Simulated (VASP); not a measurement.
# LuSi2Rh2: the relaxed cell at several levels of theory, part 3 of 3

Which functional gives which lattice for LuSi2Rh2? The starting structure is a measured crystal structure from the Crystallography Open Database. The first relaxation on each setting starts from this cell expanded by 3 % in volume.

VASP 6.6.1.

Results so far: PBEsol 15.59 Å³ an atom; LDA 15.31 Å³ an atom; PBE 16.08 Å³ an atom; PBEsol + D3(BJ) 15.14 Å³ an atom; r2SCAN 15.81 Å³ an atom; r2SCAN + rVV10 15.71 Å³ an atom.

## (8) Relaxation with rev-vdW-DF2 (continued)

Level of this step: rev-vdW-DF2, 4f electrons in the core; plane waves and PAW (Lu_3, Rh_pv, Si) (VASP).

OUTCAR, selected parts (step 8):

```text
  Total       -0.0299678     -0.0299678     -0.0242666      0.0000000      0.0000000      0.0000000
  in kB       -0.6057313     -0.6057313     -0.4904947      0.0000000      0.0000000      0.0000000
  external PRESSURE =      -0.5673191 kB  Pullay stress =       0.0000000 kB

 POSITION                                       TOTAL-FORCE (eV/Angst)
 -----------------------------------------------------------------------------------
      0.00000      0.00000      0.00000        -0.000000     -0.000000      0.000000
      0.00000      2.00541     -2.46371         0.000000      0.000000      0.000000
     -2.00541      0.00000     -2.46371         0.000000     -0.000000      0.000000
      0.00000     -0.00000     -3.74601         0.000000     -0.000000      0.005130
     -2.00541      2.00541     -1.18141        -0.000000      0.000000     -0.005130
 -----------------------------------------------------------------------------------
    total drift:                               -0.000000      0.000000     -0.000000

  FREE ENERGIE OF THE ION-ELECTRON SYSTEM (eV)
  ---------------------------------------------------
  free  energy   TOTEN  =       -25.3265109449 eV

  energy  without entropy=      -25.3262155035  energy(sigma->0) =      -25.32641246

[... 2 parts as in an earlier step ...]

[... 2 further parts left out ...]
[key lines of the parts left out:]
E-fermi :   8.7843
```

With rev-vdW-DF2 the relaxed cell holds 15.853 Å³ an atom, +0.54 % against the measured cell, with a = 4.011 Å and c = 9.855 Å. That is +1.68 % from PBEsol.

## (9) Relaxation with BLYP

BLYP comes from molecular chemistry and underbinds dense solids. This run starts from the cell of an earlier relaxation, which isn't shown; the restart sets up the plane waves anew.

Input file INCAR:

```
SYSTEM = LuSi2Rh2
PREC = Accurate
ENCUT = 450
EDIFF = 1E-06
NELM = 100
ISMEAR = 1
SIGMA = 0.15
LREAL = .FALSE.
ALGO = Normal
GGA = B5
ALDAX = 1
AGGAX = 1
AGGAC = 1
ALDAC = 0
NBANDS = 29
LASPH = .TRUE.
LORBIT = 11
LWAVE = .FALSE.
LCHARG = .FALSE.
KPAR = 8
IBRION = 2
NSW = 50
ISIF = 3
EDIFFG = -0.006
```

Input file POSCAR:

```
LuSi2Rh2
1.0
   -4.1038908910      0.0000000000      0.0000000000
    0.0000000000      4.1038908910      0.0000000000
    2.0519454455     -2.0519454455     -4.9906916926
Lu Rh Si
1 2 2
Direct
    0.0000000000      0.0000000000      0.0000000000
    0.2500000000      0.7500000000      0.5000000000
    0.7500000000      0.2500000000      0.5000000000
    0.3793972449      0.3793972449      0.7587944898
    0.6206027551      0.6206027551      0.2412055102
```

Input file KPOINTS:

```
Automatic mesh
0
Gamma
8 8 8
0 0 0
```

The projector-augmented-wave data sets are Lu_3, Rh_pv and Si (PBE family, release 64).

Launch:

```sh
> mpirun -np 8 vasp_std
```

Log:

```text
[banner, memory and clock lines left out]
running    8 mpi-ranks, on    1 nodes
[...]
[... a notice as in an earlier step ...]

 [... a notice as in an earlier step ...]

 LDA part: xc-table for (Slater(with rela. corr.)+VWN5), standard interpolation
 POSCAR, INCAR and KPOINTS ok, starting setup
[...]
entering main loop
       N       E                     dE             d eps       ncg     rms          rms(c)
DAV:   1     0.352537579372E+03    0.35254E+03   -0.23921E+04  5580   0.160E+03
DAV:   2    -0.150911070619E+02   -0.36763E+03   -0.35448E+03  5468   0.638E+02
DAV:   3    -0.309920676143E+02   -0.15901E+02   -0.15239E+02  5672   0.107E+02
DAV:   4    -0.313033058669E+02   -0.31124E+00   -0.30809E+00  5397   0.119E+01
[...]
DAV:  13    -0.299235802650E+02    0.72782E-05   -0.23217E-05  4304   0.356E-02    0.109E-02
DAV:  14    -0.299235786438E+02    0.16213E-05   -0.55125E-06  3800   0.183E-02    0.337E-03
DAV:  15    -0.299235782512E+02    0.39257E-06   -0.68193E-07  2246   0.109E-02
   1 F= -.29923578E+02 E0= -.29923548E+02  d E =-.299236E+02
[...]
N       E                     dE             d eps       ncg     rms          rms(c)
DAV:   1    -0.299243037902E+02   -0.72515E-03   -0.10364E-02  4840   0.111E+00    0.215E-01
DAV:   2    -0.299240893511E+02    0.21444E-03   -0.88531E-03  5073   0.730E-01    0.148E-01
DAV:   3    -0.299235948077E+02    0.49454E-03   -0.18778E-03  5258   0.368E-01    0.232E-02
DAV:   4    -0.299235862470E+02    0.85607E-05   -0.88287E-05  5486   0.690E-02    0.131E-02
DAV:   5    -0.299235846553E+02    0.15917E-05   -0.48086E-06  4103   0.178E-02    0.814E-03
DAV:   6    -0.299235837780E+02    0.87731E-06   -0.42136E-07  2312   0.928E-03
   2 F= -.29923584E+02 E0= -.29923557E+02  d E =-.552682E-05
 trial-energy change:   -0.000006  1 .order   -0.000002   -0.000025    0.000021
 step:   0.5457(harm=  0.5457)  dis= 0.00001  next Energy=   -29.923585 (dE=-0.679E-05)
 reached required accuracy - stopping structural energy minimisation
```

The job ended after 33 s (8 MPI ranks of Intel Xeon 6975P-C (Granite Rapids), shared host; peak memory 2 GiB; 3.4 min of CPU time).

From OUTCAR (step 9):

```text
  Total       -0.0251681     -0.0251681     -0.0262864      0.0000000     -0.0000000      0.0000000
  in kB       -0.4793485     -0.4793485     -0.5006473      0.0000000     -0.0000000      0.0000000
  external PRESSURE =      -0.4864481 kB  Pullay stress =       0.0000000 kB

 POSITION                                       TOTAL-FORCE (eV/Angst)
 -----------------------------------------------------------------------------------
     -4.10521      4.10521      0.00000        -0.000000     -0.000000      0.000000
      0.00000      2.05261     -2.49579        -0.000000     -0.000000      0.000000
     -2.05261      0.00000     -2.49579         0.000000      0.000000     -0.000000
      0.00000     -0.00000     -3.78757         0.000000     -0.000000      0.005778
     -2.05261      2.05261     -1.20402        -0.000000      0.000000     -0.005778
 -----------------------------------------------------------------------------------
    total drift:                               -0.000000      0.000000     -0.000000

  FREE ENERGIE OF THE ION-ELECTRON SYSTEM (eV)
  ---------------------------------------------------
  free  energy   TOTEN  =       -29.9235837780 eV

  energy  without entropy=      -29.9235035097  energy(sigma->0) =      -29.92355702

[... 2 parts as in an earlier step ...]

[... 2 further parts left out ...]
[key lines of the parts left out:]
E-fermi :   8.7416
```

With BLYP the relaxed cell holds 16.824 Å³ an atom, +6.70 % against the measured cell, with a = 4.105 Å and c = 9.983 Å. That is +7.91 % from PBEsol.

## (10) Comparison

```tsv
level	volume (Å³/atom)	against the measured cell (%)	a (Å)	c (Å)	pressure left (GPa)	core minutes
PBEsol	15.591	-1.12	3.9834	9.8254	-0.03	12.7
LDA	15.315	-2.87	3.9598	9.7672	-0.05	9.39
PBE	16.077	1.96	4.0287	9.9053	-0.02	10.9
PBEsol + D3(BJ)	15.138	-3.99	3.9446	9.7289	0.01	12.3
r2SCAN	15.806	0.25	4.0065	9.847	0.02	44.3
r2SCAN + rVV10	15.707	-0.38	3.9975	9.8293	-0.02	107.0
rev-vdW-DF2	15.853	0.54	4.0108	9.8548	-0.06	62.7
BLYP	16.824	6.7	4.1052	9.9832	-0.05	33.5
```

Core minutes are wall time times ranks, summed over the relaxations behind a row (those for a bulk modulus apart), on shared hosts.

## (11) What came out

| Item | Value |
| --- | --- |
| volume, PBEsol | 15.59 Å³/atom |
| volume, LDA | 15.31 Å³/atom |
| volume, PBE | 16.08 Å³/atom |
| volume, PBEsol + D3(BJ) | 15.14 Å³/atom |
| volume, r2SCAN | 15.81 Å³/atom |
| volume, r2SCAN + rVV10 | 15.71 Å³/atom |
| volume, rev-vdW-DF2 | 15.85 Å³/atom |
| volume, BLYP | 16.82 Å³/atom |

What this shows: Across 8 levels the volume of LuSi2Rh2 spans 11.1 %, from 15.14 Å³ an atom (PBEsol + D3(BJ)) to 16.82 Å³ (BLYP). Against the measured volume of the starting structure, r2SCAN comes nearest (+0.2 %) and BLYP lies farthest (+6.7 %). The measured cell holds zero-point expansion and, unless it was taken cold, thermal expansion, which the runs lack, so small differences decide nothing. Adding D3(BJ) to PBEsol changes the volume by -2.9 %. Adding rVV10 to r2SCAN changes the volume by -0.6 %. All runs keep the symmetry of the start, so they can't find a distortion of lower symmetry. Further runs on this material are not shown.

[Lines on the potential files, build, host, timing and source positions are cut from VASP's logs without a mark.]

[Logs are printed without paths, hosts, clocks, repeated set-up lines and the standing remarks that a program may print on its own settings, such as how far it seeks lower states.]

[Hosts, paths, dates, database ids (printed as entryN), source tags and the programs' standing remarks are cut or masked in the printed files.]
